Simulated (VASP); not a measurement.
# Ta2O5 (P1) in VASP: notebook

The runs below take Ta2O5 through single point, with PBEsol.

Program: VASP 6.6.1. These are calculated values, not measurements. Logs are shortened: lines on timing, memory, paths and dates and some standing lists are left out, and cuts for length are marked.

## (1) Starting point

The typed cell holds 14 atoms: a = 5.358 Å, b = 5.358 Å, c = 6.217 Å, α = 90.00°, β = 90.00°, γ = 86.67°.

## (2) Single point, PBEsol

Input file INCAR:

```
SYSTEM = Ta2O5
  ALGO = Normal
  EDIFF = 1E-6
  ENCUT = 520
  GGA = PS
  ISIF = 2
  ISMEAR = -1
  LASPH = .True.
  LCHARG = .False.
  LREAL = .False.
  LWAVE = .False.
  NBANDS = 65
  NELM = 60
  PREC = Accurate
  SIGMA = 0.24
```

Input file KPOINTS:

```
k-points
0
Gamma
  2 2 2
  0 0 0
```

Input file POSCAR:

```
Ta2O5
1.0
   -3.6770000000     -3.8970000000      0.0000000000
    3.6770000000     -3.8970000000      0.0000000000
    0.0000000000      0.0000000000      6.2170000000
Ta O
4 10
Direct
    0.3063182742      0.8847517797      0.4634550426
    0.5649629580      0.5735025283     -0.0061283577
    0.8416083019      0.3143578259      0.5367058067
    0.0367353317      0.0612118071      0.0176451665
    0.6766652472      0.4910791716      0.3353707576
    0.4410706680      0.5810489111      0.7120315265
    0.0211280806      0.6667087170      0.5511500724
    0.2676880202      0.7974133398      0.1268135757
    0.3014021301      0.3017284831      0.0029274570
    0.0759078952      0.1180618251      0.3493003056
    0.1825994578      0.0022350303      0.7482387003
    0.5932247905      0.0932519865      0.4905903169
    0.8540337612      0.3752195105     -0.1072060479
    0.6848709205      0.8622165827     -0.0211355959
```

Potentials or basis: VASP PAW PBE potentials, release 64 (Ta_pv, O).

The run is started by

```
$ cat potpaw_PBE.64/Ta_pv/POTCAR potpaw_PBE.64/O/POTCAR > POTCAR
$ mpirun -np 1 vasp_std > vasp.out
```

OUTCAR:

```text
SYSTEM = Ta2O5
   EDIFF = 1E-6
   ENCUT = 520
   GGA = PS
   ISIF = 2
   ISMEAR = -1
   LASPH = .True.
   LREAL = .False.
   NELM = 60
   PREC = Accurate

 ion  position               nearest neighbor table
   1  0.306  0.885  0.463-  10 1.85  12 1.96  11 1.98   7 2.05   8 2.16   6 2.33   4 3.24   3 3.32
                             2 3.60
   2  0.565  0.574  0.994-  14 1.71   6 1.87  13 1.93   9 2.09   8 2.11   5 2.24   3 3.46   1 3.60

   3  0.842  0.314  0.537-   5 1.77  12 1.85  10 1.97   7 2.17  13 2.24   6 2.73  11 2.74   1 3.32
                             4 3.42   2 3.46
   4  0.037  0.061  0.018-  11 1.87   8 1.95   9 1.97  13 2.05  10 2.10  14 2.23   1 3.24   3 3.42

   5  0.677  0.491  0.335-   3 1.77   2 2.24
   6  0.441  0.581  0.712-   2 1.87   1 2.33   3 2.73
   7  0.021  0.667  0.551-   1 2.05   3 2.17
   8  0.268  0.797  0.127-   4 1.95   2 2.11   1 2.16
   9  0.301  0.302  0.003-   4 1.97   2 2.09
  10  0.076  0.118  0.349-   1 1.85   3 1.97   4 2.10
  11  0.183  0.002  0.748-   4 1.87   1 1.98   3 2.74
  12  0.593  0.093  0.491-   3 1.85   1 1.96
  13  0.854  0.375  0.893-   2 1.93   4 2.05   3 2.24
  14  0.685  0.862  0.979-   2 1.71   4 2.23

  LATTYP: Found a base centered orthorhombic cell.
 ALAT       =     7.3540000000
 B/A-ratio  =     1.0598313843
 C/A-ratio  =     0.8453902638

  Lattice vectors:

 A1 = (  -3.6770000000,   3.8970000000,   0.0000000000)
 A2 = (  -3.6770000000,  -3.8970000000,   0.0000000000)
 A3 = (   0.0000000000,   0.0000000000,   6.2170000000)

Analysis of symmetry for initial positions (statically):
=====================================================================
 Subroutine PRICEL returns:
 Original cell was already a primitive cell.

 Routine SETGRP: Setting up the symmetry group for a
 base centered orthorhombic supercell.

 Subroutine GETGRP returns: Found  1 space group operations
 (whereof  1 operations were pure point group operations)
 out of a pool of  8 trial point group operations.

The static configuration has the point symmetry C_1 .

Analysis of symmetry for dynamics (positions and initial velocities):
=====================================================================
 Subroutine PRICEL returns:
 Original cell was already a primitive cell.

 Routine SETGRP: Setting up the symmetry group for a
 base centered orthorhombic supercell.

 Subroutine GETGRP returns: Found  1 space group operations
 (whereof  1 operations were pure point group operations)
 out of a pool of  8 trial point group operations.

The dynamic configuration has the point symmetry C_1 .

 Subroutine INISYM returns: Found  1 space group operations
 (whereof  1 operations are pure point group operations),
 and found     1 'primitive' translations

----------------------------------------------------------------------------------------

                                     Primitive cell

  volume of cell :     178.1701

  direct lattice vectors                    reciprocal lattice vectors
    -3.677000000 -3.897000000  0.000000000    -0.135980419 -0.128303823  0.000000000
     3.677000000 -3.897000000  0.000000000     0.135980419 -0.128303823  0.000000000
     0.000000000  0.000000000  6.217000000     0.000000000  0.000000000  0.160849284

  length of vectors
     5.357885590  5.357885590  6.217000000     0.186955999  0.186955999  0.160849284

  position of ions in fractional coordinates (direct lattice)
     0.306318274  0.884751780  0.463455043
     0.564962958  0.573502528  0.993871642
     0.841608302  0.314357826  0.536705807
     0.036735332  0.061211807  0.017645167
     0.676665247  0.491079172  0.335370758
     0.441070668  0.581048911  0.712031526
     0.021128081  0.666708717  0.551150072
     0.267688020  0.797413340  0.126813576
     0.301402130  0.301728483  0.002927457
     0.075907895  0.118061825  0.349300306
     0.182599458  0.002235030  0.748238700
     0.593224791  0.093251987  0.490590317
     0.854033761  0.375219511  0.892793952
     0.684870921  0.862216583  0.978864404

  ion indices of the primitive-cell ions
   primitive index   ion index
                 1           1
                 2           2
                 3           3
                 4           4
                 5           5
                 6           6
                 7           7
                 8           8
                 9           9
                10          10
                11          11
                12          12
                13          13
                14          14

----------------------------------------------------------------------------------------

 KPOINTS: k-points

Automatic generation of k-mesh.
 Grid dimensions read from file:
 generate k-points for:    2    2    2

 Generating k-lattice:

  Cartesian coordinates                     Fractional coordinates (reciprocal lattice)
    -0.067990209 -0.064151912  0.000000000     0.500000000  0.000000000  0.000000000
     0.067990209 -0.064151912  0.000000000     0.000000000  0.500000000  0.000000000
     0.000000000  0.000000000  0.080424642     0.000000000  0.000000000  0.500000000

  Length of vectors
     0.093477999  0.093477999  0.080424642

  Shift w.r.t. Gamma in fractional coordinates (k-lattice)
     0.000000000  0.000000000  0.000000000

 Subroutine IBZKPT returns following result:
 ===========================================

 Found      8 irreducible k-points:

 Following reciprocal coordinates:
            Coordinates               Weight
  0.000000  0.000000  0.000000      1.000000
  0.500000  0.000000  0.000000      1.000000
  0.000000  0.500000  0.000000      1.000000
  0.500000  0.500000  0.000000      1.000000
  0.000000  0.000000  0.500000      1.000000
  0.500000  0.000000  0.500000      1.000000
  0.000000  0.500000  0.500000      1.000000
  0.500000  0.500000  0.500000      1.000000
   k-points           NKPTS =      8   k-points in BZ     NKDIM =      8   number of bands    NBANDS=     65
   number of dos      NEDOS =    301   number of ions     NIONS =     14
   total plane-waves  NPLWV =  76800
   dimension x,y,z NGX =    40 NGY =   40 NGZ =   48
   dimension x,y,z NGXF=    80 NGYF=   80 NGZF=   96
   ions per type =               4  10
   NGX,Y,Z   is equivalent  to a cutoff of  12.41, 12.41, 12.84 a.u.
   NGXF,Y,Z  is equivalent  to a cutoff of  24.82, 24.82, 25.67 a.u.
 SYSTEM =  Ta2O5
   PREC   = accura    normal or accurate (medium, high low for compatibility)
   ISTART =      0    job   : 0-new  1-cont  2-samecut
   ICHARG =      2    charge: 1-file 2-atom 10-const
   ISPIN  =      1    spin polarized calculation?
   LNONCOLLINEAR =      F non collinear calculations
   LSORBIT =      F    spin-orbit coupling
   LASPH  =      T    aspherical Exc in radial PAW
   ENCUT  =  520.0 eV  38.22 Ry    6.18 a.u.   9.96  9.96 11.56*2*pi/ulx,y,z
   NELM   =     60;   NELMIN=  2; NELMDL= -5     # of ELM steps
   EDIFF  = 0.1E-05   stopping-criterion for ELM
   LREAL  =      F    real-space projection
   EDIFFG = 0.1E-04   stopping-criterion for IOM
   NSW    =      0    number of steps for IOM
   IBRION =     -1    ionic relax: 0-MD 1-quasi-New 2-CG
   NFREE  =      0    steps in history (QN), initial steepest desc. (CG)
   ISIF   =      2    stress and relaxation
   ISYM   =      2    0-nonsym 1-usesym 2-fastsym
   POTIM  = 0.5000    time-step for ionic-motion
   TEBEG  =    0.0;   TEEND  =   0.0 temperature during run
   PSTRESS=    0.0 pullay stress
   NELECT =     104.0000    total number of electrons
   NUPDOWN=      -1.0000    fix difference up-down
   EMIN   =  10.00;   EMAX   =-10.00  energy-range for DOS
   EFERMI =   0.00;   METHOD = LEGACY
   ISMEAR =    -1;   SIGMA  =   0.24  broadening in eV -4-tet -1-fermi 0-gaus
   EFERMI_NEDOS =   21; number of points for ismear=-14 and -15
   IALGO  =     38    algorithm
   IMIX   =      4    mixing-type and parameters
     AMIX     =   0.40;   BMIX     =  1.00
     AMIX_MAG =   1.60;   BMIX_MAG =  1.00
  volume/ion in A,a.u.               =      12.73        85.88
  Fermi-wavevector in a.u.,A,eV,Ry     =   1.368173  2.585472 25.468705  1.871897
  Thomas-Fermi vector in A             =   2.494160
   LORBIT       =      0    0 simple, 1 ext, 2 COOP (PROOUT), +10 PAW based schemes
   GGA     = PS    functional components
   LHFCALC =     F    Hartree Fock is set to
   AEXX    =    0.0000 exact exchange contribution
   IVDW    =     0    specifies the selected vdW correction
   LEPSILON=     F    determine dielectric tensor
   LRPA    =     F    only Hartree local field effects (RPA)
 non-spin polarized calculation
  energy-cutoff  :      520.00
  volume of cell :      178.17
 maximum number of plane-waves:      4840
 NGX is ok and might be reduce to    40
   NGX = 19   NGY = 19   NGZ = 23

 number of electron     104.0000003 magnetization

 Free energy of the ion-electron system (eV)
  ---------------------------------------------------
  ext. energy  EPLUGINS =         0.00000000
  ---------------------------------------------------
  free energy    TOTEN  =      -135.39549143 eV

  energy without entropy =     -135.18921263  energy(sigma->0) =     -135.29235203

 E-fermi :   3.3340     XC(G=0): -10.8464

 val. band max:        2.7182413164   @ k =   0.5000   0.5000   0.0000
 cond. band min:       4.0346348353   @ k =   0.5000   0.5000   0.0000
 fundamental gap:      1.3163935189
 Fermi energy:         3.3340423820

 k-point     1 :       0.0000    0.0000    0.0000
  band No.  band energies     occupation
      1     -33.6211      2.00000
      2     -33.3995      2.00000
      3     -33.3247      2.00000
      4     -33.2151      2.00000
      5     -33.1706      2.00000
      6     -33.1260      2.00000
[... 525 lines left out ...]
     63       7.1216      0.00000
     64       7.4725      0.00000
 [bands above 64 left out]

------------------------ aborting loop because EDIFF is reached ----------------------------------------

  FORCE on cell =-STRESS in cart. coord.  units (eV):
  Direction    XX          YY          ZZ          XY          YZ          ZX
  --------------------------------------------------------------------------------------
  -------------------------------------------------------------------------------------
  Total       11.5084431     -7.9517343     -2.7866599     -4.5718920     -2.3464776     -0.1363904
  in kB      103.4885399    -71.5051864    -25.0587644    -41.1122882    -21.1004687     -1.2264768
  external PRESSURE =       2.3081964 kB  Pullay stress =       0.0000000 kB

 VOLUME and BASIS-vectors are now :
 -----------------------------------------------------------------------------
  energy-cutoff  :      520.00
  volume of cell :      178.17
      direct lattice vectors                 reciprocal lattice vectors
    -3.677000000 -3.897000000  0.000000000    -0.135980419 -0.128303823  0.000000000
     3.677000000 -3.897000000  0.000000000     0.135980419 -0.128303823  0.000000000
     0.000000000  0.000000000  6.217000000     0.000000000  0.000000000  0.160849284

 POSITION                                       TOTAL-FORCE (eV/Angst)
 -----------------------------------------------------------------------------------
      2.12690     -4.64160      2.88130        -4.519108      4.347814      3.335280
      0.03140     -4.43660      6.17890        -0.705824      7.514094     -0.634002
     -1.93870     -4.50480      3.33670         2.111414     -3.856222      2.920739
      0.09000     -0.38170      0.10970        -0.414533     -3.580140     -2.083458
     -0.68240     -4.55070      2.08500         1.980586     -0.289898     -3.088684
      0.51470     -3.98320      4.42670        -0.250404     -1.795775     -1.305604
      2.37380     -2.68050      3.42650        -1.731456      0.473901     -1.868156
      1.94780     -4.15070      0.78840        -0.382453      0.544269      2.143624
      0.00120     -2.35040      0.01820        -0.101922      1.084711      2.446539
      0.15500     -0.75590      2.17160         3.689592     -0.341629     -0.414689
     -0.66320     -0.72030      4.65180         1.313175      0.433084     -1.349003
     -1.83840     -2.67520      3.05000        -0.753151      2.653103      0.541927
     -1.76060     -4.79040      5.55050        -1.388007      1.479243     -1.116416
      0.65210     -6.02900      6.08560         1.152092     -8.666555      0.471903
 -----------------------------------------------------------------------------------
    total drift:                               -0.000482     -0.001443     -0.000110

  FREE ENERGIE OF THE ION-ELECTRON SYSTEM (eV)
  ---------------------------------------------------
  free  energy   TOTEN  =      -135.3954914311 eV

  energy  without entropy=     -135.1892126271  energy(sigma->0) =     -135.29235203
```

Wall time 1.7 min (1 thread of Intel Xeon Platinum 8488C (Sapphire Rapids), shared host); peak memory 0.28 GiB.

Results:

```
Free energy            : -135.3955 eV
Pressure               : 0.2 GPa
Largest force          : 8.756 eV/Å
Band gap on the k mesh : 1.32 eV, direct
```

Forces on the atoms (eV/Å):
```
Ta  -4.519  4.348  3.335
Ta  -0.706  7.514 -0.634
Ta   2.111 -3.856  2.921
Ta  -0.415 -3.580 -2.083
O    1.981 -0.290 -3.089
O   -0.250 -1.796 -1.306
O   -1.731  0.474 -1.868
O   -0.382  0.544  2.144
O   -0.102  1.085  2.447
O    3.690 -0.342 -0.415
O    1.313  0.433 -1.349
O   -0.753  2.653  0.542
O   -1.388  1.479 -1.116
O    1.152 -8.667  0.472
```

Caveat: the k mesh is coarse (spacing up to 0.59 Å⁻¹), so the values aren't converged; the PAW data sets were made with another functional, which shifts forces and pressure a little; spin-orbit coupling is left out, which moves the levels of the heavy elements.

## (3) Single point, PBEsol

Input file INCAR:

```
SYSTEM = Ta2O5
PREC = Accurate
ENCUT = 520
EDIFF = 1E-6
ISMEAR = -1
SIGMA = 0.24
LREAL = .FALSE.
LASPH = .TRUE.
NELM = 100
ALGO = Normal
ISIF = 2
LWAVE = .FALSE.
LCHARG = .TRUE.
GGA = PS
LELF = .TRUE.
LVHAR = .TRUE.
NBANDS = 65
```

Input file KPOINTS:

```
regular mesh
0
G
  2 2 2
  0 0 0
```

Input file POSCAR:

```
Ta2O5
1.0
   -3.6770000000     -3.8970000000      0.0000000000
    3.6770000000     -3.8970000000      0.0000000000
    0.0000000000      0.0000000000      6.2170000000
Ta O
4 10
Direct
    0.3645106355      0.8449838474      0.4999195754
    0.5881104019      0.5888718922      0.0175808268
    0.8436104417      0.3690659761      0.5460672350
    0.0811916400      0.0870659941      0.0079942094
    0.6750400771      0.5788475288      0.3532250281
    0.5130280791      0.6337514949      0.6986327811
    0.1146012438      0.5695917252      0.4788000643
    0.3107260601      0.8380037321      0.1551230497
    0.3463329672      0.3062459397      0.0335853305
   -0.0433471798      0.2632342725      0.2729451504
    0.1316523160      0.0480243584      0.6794273765
    0.6091477904      0.0573392509      0.4803763873
    0.7977283698      0.2927514865     -0.1353385877
    0.8187436533      0.8187980455      0.0261380087
```

Potentials or basis: VASP PAW PBE potentials, release 64 (Ta_pv, O).

The run is started by

```
$ cat potpaw_PBE.64/Ta_pv/POTCAR potpaw_PBE.64/O/POTCAR > POTCAR
$ mpirun -np 1 vasp_std > vasp.out
```

OUTCAR:

```text
SYSTEM = Ta2O5
   PREC = Accurate
   ENCUT = 520
   EDIFF = 1E-6
   ISMEAR = -1
   LREAL = .FALSE.
   LASPH = .TRUE.
   NELM = 100
   ISIF = 2
   GGA = PS

 ion  position               nearest neighbor table
   1  0.365  0.845  0.500-  12 1.79   6 1.83  11 1.96   7 2.05   8 2.16   5 2.31   2 3.48   3 3.52

   2  0.588  0.589  0.018-  14 1.80   6 2.03   9 2.05  13 2.12   8 2.12   5 2.14   3 3.42   1 3.48

[... 762 lines left out ...]
 -----------------------------------------------------------------------------
  energy-cutoff  :      520.00
  volume of cell :      178.17
      direct lattice vectors                 reciprocal lattice vectors
    -3.677000000 -3.897000000  0.000000000    -0.135980419 -0.128303823  0.000000000
     3.677000000 -3.897000000  0.000000000     0.135980419 -0.128303823  0.000000000
     0.000000000  0.000000000  6.217000000     0.000000000  0.000000000  0.160849284

 POSITION                                       TOTAL-FORCE (eV/Angst)
 -----------------------------------------------------------------------------------
      1.76670     -4.71340      3.10800         0.955622      2.002571     -2.866555
      0.00280     -4.58670      0.10930        -0.445761      2.575248      1.486698
     -1.74490     -4.72580      3.39490        -0.967612     -0.368215     -1.080754
      0.02160     -0.65570      0.04970         1.622040     -1.466623      1.744757
     -0.35370     -4.88640      2.19600         3.916298      1.836669     -2.472994
      0.44390     -4.46900      4.34340        -1.921753     -0.163913      4.003751
      1.67300     -2.66630      2.97670         0.340942     -0.501398      2.424177
      1.93880     -4.47660      0.96440        -1.094638      0.287341     -0.434672
     -0.14740     -2.54310      0.20880         0.388111     -0.547598     -0.568054
     -2.54970     -4.75390      1.69690        -4.016173      2.246352     -3.346240
     -0.30750     -0.70020      4.22400        -0.214594     -0.031051      0.415275
     -2.02900     -2.59730      2.98650         0.758798     -2.673625      0.767865
     -1.85680     -4.24960      5.37560         1.154562     -1.237244      0.693546
      0.00020     -6.38150      0.16250        -0.475842     -1.958515     -0.766799
 -----------------------------------------------------------------------------------
    total drift:                                0.001144      0.000737     -0.000214

  FREE ENERGIE OF THE ION-ELECTRON SYSTEM (eV)
  ---------------------------------------------------
  free  energy   TOTEN  =      -138.3825528907 eV

  energy  without entropy=     -138.3053383504  energy(sigma->0) =     -138.34394562
```

stdout:

```text
POSCAR found type information on POSCAR TaO
 POSCAR found :  2 types and      14 ions
 scaLAPACK will be used
 -----------------------------------------------------------------------------
|                                                                             |
|                                                                             |
|     You enforced a specific xc type in the INCAR file but a different       |
|     I HOPE YOU KNOW WHAT YOU ARE DOING!                                     |
|                                                                             |
 -----------------------------------------------------------------------------

 LDA part: xc-table for (Slater+PW92), standard interpolation
 POSCAR, INCAR and KPOINTS ok, starting setup
 FFT: planning ... GRIDC
 FFT: planning ... GRID_SOFT
 FFT: planning ... GRID
 WAVECAR not read
 entering main loop
```

Run time: 83 s. Hardware: 1 thread of Intel Xeon Platinum 8488C (Sapphire Rapids), shared host; peak memory 0.29 GiB.

What came out:

| Property | Result |
| --- | --- |
| Free energy | -138.3826 eV |
| Pressure | -1.1 GPa |
| Largest force | 5.690 eV/Å |
| Band gap on the k mesh | 1.91 eV, indirect (least direct gap 1.93 eV) |

Forces on the atoms (eV/Å):
```
Ta   0.956  2.003 -2.867
Ta  -0.446  2.575  1.487
Ta  -0.968 -0.368 -1.081
Ta   1.622 -1.467  1.745
O    3.916  1.837 -2.473
O   -1.922 -0.164  4.004
O    0.341 -0.501  2.424
O   -1.095  0.287 -0.435
O    0.388 -0.548 -0.568
O   -4.016  2.246 -3.346
O   -0.215 -0.031  0.415
O    0.759 -2.674  0.768
O    1.155 -1.237  0.694
O   -0.476 -1.959 -0.767
```

Caveat: the k mesh is coarse (spacing up to 0.59 Å⁻¹), so the values aren't converged; the PAW data sets were made with another functional, which shifts forces and pressure a little; spin-orbit coupling is left out, which moves the levels of the heavy elements. A k mesh can miss the band edges.

[end of part 1 of 2]
